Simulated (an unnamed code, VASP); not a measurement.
# Cross-check of NiPSe3 between VASP and the unnamed code, part 2 of 2

Wanted: the spread between two codes on one cell, functional and k mesh.

VASP 6.6.1 and the unnamed code.

So far. Step 2 (VASP: single point, PBE, DFT+U): The run ends at a pressure of 2.56 GPa, with forces up to 0.82 eV/Å.

## Step 3: unnamed code: single point, PBE, DFT+U

Level of this step: the unnamed code beside VASP: Kohn-Sham DFT, plane waves, PBE, DFT+U (unnamed code).

The unnamed code runs on its default PAW (the set named soft_2) files.

The same cell, functional, mesh and smearing now go to the unnamed code, which takes its cutoff from its data sets.

input.yaml

```yaml
crystal:
  lattice:
    - [3.080181, -5.338396, 0.0]
    - [6.160362, 10.676792, 0.0]
    - [-2.047523, 0.0, 6.623039]
  atoms:
    - { symbol: Ni, position: [0.333351, 0.3333245, 0.0], spin: 2.0 }
    - { symbol: Ni, position: [0.333351, 0.8333245, 0.0], spin: -2.0 }
    - { symbol: Ni, position: [0.666649, 0.1666755, 0.0], spin: 2.0 }
    - { symbol: Ni, position: [0.666649, 0.6666755, 0.0], spin: -2.0 }
    - { symbol: P, position: [0.943587, 0.4717935, 0.830796] }
    - { symbol: P, position: [0.943587, 0.9717935, 0.830796] }
    - { symbol: P, position: [0.056413, 0.0282065, 0.169204] }
    - { symbol: P, position: [0.056413, 0.5282065, 0.169204] }
    - { symbol: Se, position: [0.28155, 0.140775, 0.768851] }
    - { symbol: Se, position: [0.28155, 0.640775, 0.768851] }
    - { symbol: Se, position: [0.71845, 0.359225, 0.231149] }
    - { symbol: Se, position: [0.71845, 0.859225, 0.231149] }
    - { symbol: Se, position: [0.922756, 0.282227, 0.768952] }
    - { symbol: Se, position: [0.922756, 0.782227, 0.768952] }
    - { symbol: Se, position: [0.564454, 0.461378, 0.768952] }
    - { symbol: Se, position: [0.564454, 0.961378, 0.768952] }
    - { symbol: Se, position: [0.077244, 0.217773, 0.231048] }
    - { symbol: Se, position: [0.077244, 0.717773, 0.231048] }
    - { symbol: Se, position: [0.435546, 0.038622, 0.231048] }
    - { symbol: Se, position: [0.435546, 0.538622, 0.231048] }
hamiltonian:
  xc: pbe
  pseudopotentials: { kind: paw }
  hubbard: { sites: [{ species: Ni, l: d, u_eff: 6.0 }] }
magnetization:
  spin_polarized: true
kpoints:
  mp_grid: { grid: [6, 3, 4] }
scf:
  occupations: { method: fermi_dirac, width: 0.1 }
  n_extra_bands: 15
output:
  forces: true
  stress: true
  eigenvalues: true
  write_density: true
  write_potential: true
  elf: true
  volumetric_format: npy
```

The run is started by

```console
dft run input.yaml --threads 8 --pin off --max-ram 18432MiB --backend cpu --events-out ev --progress --plain --runs-dir out
```

Numbers of over 12 decimals in the logs are rounded to 6 here.

What it wrote:

```text
Ni: projections on atomic orbitals take those of the free atom [Ne] 3s2 3p6 3d8 4s2, of charge +0.00 (hamiltonian.pseudopotentials.projection_atoms); the dataset's partial waves leave at most 1.6e-6 of an orbital's norm unspanned inside its sphere
P: projections on atomic orbitals take those of the free atom [Ne] 3s2 3p3, of charge +0.00 (hamiltonian.pseudopotentials.projection_atoms); the dataset's partial waves leave at most 1.0e-7 of an orbital's norm unspanned inside its sphere
Se: projections on atomic orbitals take those of the free atom [Ar] 3d10 4s2 4p4, of charge +0.00 (hamiltonian.pseudopotentials.projection_atoms); the dataset's partial waves leave at most 2.3e-6 of an orbital's norm unspanned inside its sphere
scf.n_extra_bands = 15 over 142 filled bands (N_el = 284.0): the run solves 157 bands
Engine: dft, aarch64-unknown-linux-gnu
Pseudopotentials: kind: paw
Pseudopotential: Ni, paw, valence charge 18, recommended cutoff 420 eV (normal), Ni.paw
Pseudopotential: P, paw, valence charge 5, recommended cutoff 420 eV (normal), P.paw
Pseudopotential: Se, paw, valence charge 16, recommended cutoff 420 eV (normal), Se.paw
Functional definition: PBE
  parameter kappa = 0.804
  parameter beta = 0.066725
  exchange = pbe_x(kappa = kappa, mu = beta*pi^2/3)
  correlation = pbe_c(beta = beta)
Crystal: 20 atoms, lattice volume = 435.617 Å³
Basis set: ecut = 420 eV, 8547 PW (Γ), exchange–correlation on 90×180×96 points (8 copies of the dense FFT grid, shifted against one another)
Bands: 157, of which v1, the nominal top of the filled ones, is band 142 counted from 1 (141 counted from 0)
Symmetry: 2 space group operations
Space group: P-1 (ITA 2), of the structure as read, at distance tolerance 7.6e-5 Å
Magnetic group: BNS 2.7 (UNI 7), of the structure as read, at distance tolerance 7.6e-5 Å
k-points: 38 of 72
Non-local potential: Ni, projectors of the file, l = 0: 3, l = 1: 2, l = 2: 3, l = 3: 1
Non-local potential: P, projectors of the file, l = 0: 2, l = 1: 2, l = 2: 2
Non-local potential: Se, projectors of the file, l = 0: 2, l = 1: 2, l = 2: 3, l = 3: 1
PAW form: soft (Blöchl's): semilocal exchange-correlation on the pseudo side does not see the compensation charge
PAW one-centre angular grid: Ni, 590 points (default); XC on 64 Gauss nodes
PAW one-centre angular grid: P, 110 points (default); XC on 64 Gauss nodes
PAW one-centre angular grid: Se, 590 points (default); XC on 64 Gauss nodes
Initial density: superposition of atomic densities (chi_scale 0.1, normalization cell, long waves kept (reshape's long-wave potential 0.11 eV rms))
Starting moments: Σ|m| = 8 μB on 4 of 20 sites
Starting magnetic order: antiferromagnet; a translation exchanges its spin sublattices: spin-degenerate at every k-point
Initial wavefunctions: pseudopotential atomic-orbital guess
Functional: x = pbe(κ = 0.804, μ = 0.219515), c = pbe(β = 0.066725)
SCF iter   1: F=—  HF=-92029.850610 eV  |F-HF|=—  |Δ(HF+E_count)|=         —  Δρ=1.27e-1 (↑1.27e-1 ↓1.27e-1)  dr2=1.89e2  dr2_m=2.54e1  M=0.000 μB ∫|m|=1.663 μB  β_m=0.30  ethr=3.10e-3  ⟨swp⟩=6.3  Hψ=22510  notcnv=0  defer=9
preconditioner: auto → Kerker (q_TF=auto, 2.541 Å⁻¹)  [metal: Δε(μ)=0.002 eV  Ē_g=9.131 eV  σ=0.100 eV  W_gap=0.00  n_scr=120 (ndim 8)  ℏωp=20.4 eV  f_vac=0.099  D(μ)=15.53/eV (n_scr^D=120)]
spin=Collinear: Kerker preconditioning applied to the charge; magnetization (m = ρ↑ − ρ↓) channel mixes plain (no charge-response kernel on spin).
SCF iter   2: F=—  HF=-92008.528722 eV  |F-HF|=—  |Δ(HF+E_count)|=    2.13e1  Δρ=3.94e-2 (↑3.94e-2 ↓3.94e-2)  dr2=2.78e1  dr2_m=4.14e0  M=0.000 μB ∫|m|=4.615 μB  β_m=0.30  ethr=3.10e-3  ⟨swp⟩=3.1  Hψ=15313  notcnv=0  defer=101
SCF iter   3: F=—  HF=-92005.470978 eV  |F-HF|=—  |Δ(HF+E_count)|=    3.06e0  Δρ=2.43e-2 (↑2.43e-2 ↓2.43e-2)  dr2=1.32e1  dr2_m=1.34e0  M=0.000 μB ∫|m|=5.114 μB  β_m=0.30  ethr=3.10e-3  ⟨swp⟩=2.4  Hψ=7617  notcnv=0  defer=62
SCF iter   4: F=—  HF=-92003.539947 eV  |F-HF|=—  |Δ(HF+E_count)|=    1.93e0  Δρ=2.09e-2 (↑2.09e-2 ↓2.09e-2)  dr2=4.55e0  dr2_m=5.15e-1  M=0.000 μB ∫|m|=6.334 μB  β_m=1.00  ethr=3.10e-3  ⟨swp⟩=4.1  Hψ=12105  notcnv=0  defer=63
SCF iter   5: F=—  HF=-92004.211202 eV  |F-HF|=—  |Δ(HF+E_count)|=   6.71e-1  Δρ=7.60e-3 (↑7.60e-3 ↓7.60e-3)  dr2=1.02e0  dr2_m=6.98e-3  M=0.000 μB ∫|m|=6.629 μB  β_m=1.00  ethr=1.60e-3  ⟨swp⟩=3.5  Hψ=7720  notcnv=0  defer=4
SCF iter   6: F=—  HF=-92004.555687 eV  |F-HF|=—  |Δ(HF+E_count)|=   3.44e-1  Δρ=1.41e-2 (↑1.41e-2 ↓1.41e-2)  dr2=2.46e0  dr2_m=1.11e-1  M=0.000 μB ∫|m|=6.431 μB  β_m=0.30  ethr=3.57e-4  ⟨swp⟩=2.8  Hψ=12096  notcnv=0  defer=4
SCF iter   7: F=—  HF=-92004.828571 eV  |F-HF|=—  |Δ(HF+E_count)|=   2.73e-1  Δρ=4.01e-3 (↑4.01e-3 ↓4.01e-3)  dr2=5.86e-2  dr2_m=5.16e-2  M=0.000 μB ∫|m|=6.786 μB  β_m=1.00  ethr=3.57e-4  ⟨swp⟩=2.0  Hψ=9042  notcnv=0  defer=25
SCF iter   8: F=—  HF=-92005.328038 eV  |F-HF|=—  |Δ(HF+E_count)|=   4.99e-1  Δρ=1.08e-2 (↑1.08e-2 ↓1.08e-2)  dr2=1.62e0  dr2_m=4.89e-2  M=0.000 μB ∫|m|=6.631 μB  β_m=0.30  ethr=2.06e-5  ⟨swp⟩=3.0  Hψ=13287  notcnv=0  defer=25
[...]
SCF iter  16: F=—  HF=-92005.951079 eV  |F-HF|=—  |Δ(HF+E_count)|=   4.24e-2  Δρ=3.01e-3 (↑3.01e-3 ↓3.01e-3)  dr2=1.25e-1  dr2_m=1.31e-2  M=0.000 μB ∫|m|=7.272 μB  β_m=0.33  ethr=7.65e-6  ⟨swp⟩=2.0  Hψ=12580  notcnv=0  defer=1
SCF iter  17: F=—  HF=-92005.947407 eV  |F-HF|=—  |Δ(HF+E_count)|=   3.67e-3  Δρ=1.05e-3 (↑1.05e-3 ↓1.05e-3)  dr2=1.16e-2  dr2_m=2.84e-3  M=0.000 μB ∫|m|=7.274 μB  β_m=0.65  ethr=7.65e-6  ⟨swp⟩=2.1  Hψ=12003  notcnv=0  defer=1
SCF iter  18: F=—  HF=-92005.945257 eV  |F-HF|=—  |Δ(HF+E_count)|=   2.15e-3  Δρ=3.57e-4 (↑3.57e-4 ↓3.57e-4)  dr2=1.20e-3  dr2_m=2.30e-4  M=0.000 μB ∫|m|=7.266 μB  β_m=0.83  ethr=4.10e-6  ⟨swp⟩=2.0  Hψ=11745  notcnv=0  defer=1
SCF iter  19: F=—  HF=-92005.945285 eV  |F-HF|=—  |Δ(HF+E_count)|=   2.81e-5  Δρ=1.13e-4 (↑1.13e-4 ↓1.13e-4)  dr2=4.20e-4  dr2_m=1.53e-5  M=0.000 μB ∫|m|=7.264 μB  β_m=0.91  ethr=4.24e-7  ⟨swp⟩=2.0  Hψ=7898  notcnv=0  defer=1
SCF iter  20: F=—  HF=-92005.945240 eV  |F-HF|=—  |Δ(HF+E_count)|=   4.55e-5  Δρ=9.76e-5 (↑9.76e-5 ↓9.76e-5)  dr2=1.85e-4  dr2_m=4.72e-6  M=0.000 μB ∫|m|=7.265 μB  β_m=0.96  ethr=1.48e-7  ⟨swp⟩=2.0  Hψ=11505  notcnv=0  defer=1
SCF iter  21: F=—  HF=-92005.945235 eV  |F-HF|=—  |Δ(HF+E_count)|=   4.59e-6  Δρ=2.96e-5 (↑2.96e-5 ↓2.96e-5)  dr2=3.06e-5  dr2_m=4.97e-7  M=0.000 μB ∫|m|=7.264 μB  β_m=0.82  ethr=6.53e-8  ⟨swp⟩=2.0  Hψ=10762  notcnv=0  defer=1
SCF iter  22: F=—  HF=-92005.945228 eV  |F-HF|=—  |Δ(HF+E_count)|=   6.88e-6  Δρ=1.88e-5 (↑1.88e-5 ↓1.88e-5)  dr2=5.88e-6  dr2_m=3.11e-7  M=0.000 μB ∫|m|=7.264 μB  β_m=0.91  ethr=1.08e-8  ⟨swp⟩=2.0  Hψ=10753  notcnv=0  defer=1
SCF iter  23: F=—  HF=-92005.945231 eV  |F-HF|=—  |Δ(HF+E_count)|=   2.40e-6  Δρ=6.76e-6 (↑6.76e-6 ↓6.76e-6)  dr2=3.84e-7  dr2_m=1.13e-7  M=0.000 μB ∫|m|=7.264 μB  β_m=0.95  ethr=2.07e-9  ⟨swp⟩=2.0  Hψ=8353  notcnv=0  defer=1
SCF iter  24: F=-92005.945231 eV  HF=-92005.945231 eV  |F-HF|=8.41e-9  |Δ(HF+E_count)|=   5.24e-7  Δρ=3.08e-6 (↑3.08e-6 ↓3.08e-6)  dr2=8.04e-8  dr2_m=1.85e-8  M=0.000 μB ∫|m|=7.264 μB  ethr=3.52e-11  ⟨swp⟩=11.5  Hψ=54736  notcnv=0
SCF 1 converged in 24 iterations: F = -92005.945231 eV  dr2 = 8.04e-8
  greatest PAW one-centre occupation: 1.002 electrons in one spin orbital (limit 2), on the Ni atom at site 3 (counted from 0), in its partial waves of l = 1
SCF converged after 24 iterations
Magnetization: 0.0000 μB (142.0000 up, 142.0000 down)
Absolute magnetization: 7.2418 μB (∫|ρ↑−ρ↓|, with the PAW one-centre terms)
Spin contamination: 3.8736 ħ² per cell (⟨S²⟩ above its minimum at these occupations)
Per-site moments (μB) at R_I (Å): [(1.365774, 1.031681), (-1.365774, 1.031681), (1.365774, 1.031681), (-1.365774, 1.031681), (9.232260075243939e-5, 0.924532), (-9.232260075248383e-5, 0.924532), (9.232260075222447e-5, 0.924532), (-9.232260075224222e-5, 0.924532), (0.053911, 0.926717), (-0.053911, 0.926717), (0.053911, 0.926717), (-0.053911, 0.926717), (0.055989, 0.926811), (-0.055989, 0.926811), (0.000451962, 0.926811), (-0.000451962, 0.926811), (0.055989, 0.926811), (-0.055989, 0.926811), (0.000451962, 0.926811), (-0.000451962, 0.926811)]
Free energy (F): -92005.945231 eV
Harris-Foulkes:  -92005.945231 eV  (|F-HF|=8.41e-9)
Internal energy: -92005.941836 eV  (E = F + TS)
E sigma→0 (E₀):  -92005.943534 eV
Entropy (-TS):   -0.003395 eV (-0.170 meV/atom)
Fermi energy:    8.743068 eV
--- Per-component energies (eV) ---
  E_band       = -6488.351043
  E_kinetic    = 2824.768733
  E_local      = -55026.057477  (includes V_loc(G=0)·N_el)
  E_nonlocal   = -4444.678433
  E_hartree    = 25814.292244
  E_xc         = -1832.161669
  E_vxc        = -1853.755226  (∫ρ·V_xc dr)
  E_hubbard    = 6.340251  (on-site DFT+U / exact-exchange correction)
  E_vhub       = -90.161120  (the Hubbard potential's part of the band-sum identity)
  E_paw        = -31746.391178  (= ΣΔE_a)
  E_vpaw       = 472.902813  (= ΣTr[D̂ρ^β])
  E_aug_tail   = -0.005327  (compensation charges beyond the density's cutoff)
  E_ewald      = -27602.048980
  E_smearing   = -0.003395  (= −TS)
  E_closure    = 0.000000  (closes the sum)
  Σ components = -92005.945231   (vs F -92005.945231, Δ=0.00e0)
--- Forces (eV/Å), atoms counted from 1 ---
  atom   1  Ni    -0.01361561     0.01290612     0.00030194
  atom   2  Ni    -0.01361561     0.01290612     0.00030194
  atom   3  Ni     0.01361561    -0.01290612    -0.00030194
  atom   4  Ni     0.01361561    -0.01290612    -0.00030194
  atom   5  P     -0.04264561     0.00317030     0.53825965
  atom   6  P     -0.04264561     0.00317030     0.53825965
  atom   7  P      0.04264561    -0.00317030    -0.53825965
  atom   8  P      0.04264561    -0.00317030    -0.53825965
  atom   9  Se    -0.52020742    -0.01043649    -0.71156645
  atom  10  Se    -0.52020742    -0.01043649    -0.71156645
  atom  11  Se     0.52020742     0.01043649     0.71156645
  atom  12  Se     0.52020742     0.01043649     0.71156645
  atom  13  Se     0.28282054     0.45007951    -0.68666088
  atom  14  Se     0.28282054     0.45007951    -0.68666088
  atom  15  Se     0.26980432    -0.44807917    -0.68720218
  atom  16  Se     0.26980432    -0.44807917    -0.68720218
  atom  17  Se    -0.28282054    -0.45007951     0.68666088
  atom  18  Se    -0.28282054    -0.45007951     0.68666088
  atom  19  Se    -0.26980432     0.44807917     0.68720218
  atom  20  Se    -0.26980432     0.44807917     0.68720218
  max |Σ_I F_I| component: 2.22e-16 eV/Å
--- Stress (GPa, compression-positive) ---
        2.409859       0.007473      -0.039132
        0.007458       2.339669       0.011529
       -0.039179       0.011571       4.997974
  P = ⅓ Tr σ = 3.2492 GPa (32.492 kbar)
--- Band table (eV; the first three rows and the last of 76) ---
  k-point 0 ↑: bands = [... 138 lower, 7.7775, 7.7914, 7.8814, 7.9603, 9.6302, 9.6624, 9.7425, 9.8713, ... 11 higher]
  k-point 1 ↑: bands = [... 138 lower, 7.7459, 7.7975, 7.8892, 8.0209, 9.6404, 9.7344, 9.7629, 9.8713, ... 11 higher]
  k-point 2 ↑: bands = [... 138 lower, 7.7145, 7.8558, 7.8973, 7.9164, 9.6508, 9.7474, 9.7960, 9.9050, ... 11 higher]
  k-point 37 ↓: bands = [... 138 lower, 7.6014, 7.7463, 7.8923, 8.0143, 9.4935, 9.5373, 9.7095, 9.7764, ... 11 higher]
Occupation matrices written to <dir>
```

Elapsed: 2.7 min, on 8 threads of Arm Neoverse N1, shared host; peak memory 5.9 GiB; 21 min of CPU time.

The run ends at a pressure of 3.25 GPa, with forces up to 0.88 eV/Å.

## Step 4: Comparison

Known differences besides the PAW data sets themselves: U acts on the PAW sphere in VASP and on atomic orbitals in the unnamed code, so only states and trends compare; the data sets hold 284 valence electrons in the unnamed code (default PAW (the set named soft_2) files) and 132 in VASP; the cutoff is 420 eV in the unnamed code and 350 eV in VASP (PREC = Normal, projectors in real space); site moments are counted in spheres of each program's own size. Total energies have different zeros and are not compared.

The two programs side by side:

| quantity | unnamed code | VASP | difference |
| --- | --- | --- | --- |
| pressure (GPa) | 3.25 | 2.56 | +0.69 |
| gap on the k mesh (eV) | 1.180 | 1.266 | -0.086 |
| moment on Ni1 (μB) | 1.37 | 1.44 | -0.07 |
| moment on Ni2 (μB) | -1.37 | -1.44 | +0.07 |
| moment on Ni3 (μB) | 1.37 | 1.44 | -0.07 |
| moment on Ni4 (μB) | -1.37 | -1.44 | +0.07 |
| moment on Se13 (μB) | 0.06 | 0.07 | -0.01 |
| moment on Se14 (μB) | -0.06 | -0.07 | +0.01 |
| moment on Se18 (μB) | -0.06 | -0.07 | +0.01 |
| moment on Se17 (μB) | 0.06 | 0.07 | -0.01 |

Forces on 10 of the 20 atoms, picked by the larger force of the two programs (eV/Å; atoms numbered as in POSCAR):

| atom | unnamed code x, y, z | VASP x, y, z |
| --- | --- | --- |
| Se9 | -0.520, -0.010, -0.712 | -0.471, -0.008, -0.674 |
| Se10 | -0.520, -0.010, -0.712 | -0.471, -0.008, -0.674 |
| Se11 | 0.520, 0.010, 0.712 | 0.471, 0.008, 0.674 |
| Se12 | 0.520, 0.010, 0.712 | 0.471, 0.008, 0.674 |
| Se13 | 0.283, 0.450, -0.687 | 0.245, 0.414, -0.652 |
| Se14 | 0.283, 0.450, -0.687 | 0.245, 0.414, -0.652 |
| Se15 | 0.270, -0.448, -0.687 | 0.234, -0.412, -0.651 |
| Se17 | -0.283, -0.450, 0.687 | -0.245, -0.414, 0.652 |
| Se18 | -0.283, -0.450, 0.687 | -0.245, -0.414, 0.652 |
| Se19 | -0.270, 0.448, 0.687 | -0.234, 0.412, 0.651 |

The forces differ by 32 meV/Å r.m.s., which is 8.0 % of the r.m.s. force of 0.39 eV/Å (both taken over all components).

## Step 5: Outcome

```json
{
  "difference in moment on Ni1 (single point, PBE, DFT+U)": "-0.071 μB"
}
```

The difference in moment on Ni1 is -0.071 μB (single point, PBE, DFT+U). How closely two codes agree says nothing of how well the functional describes the real material.

[Lines on the potential files, build, host, timing and source positions are cut from VASP's logs without a mark.]

[Logs are printed without paths, hosts, clocks, repeated set-up lines and the standing remarks that a program may print on its own settings, such as how far it seeks lower states.]

[Hosts, paths, dates, database ids (printed as entryN), source tags and the programs' standing remarks are cut or masked in the printed files.]
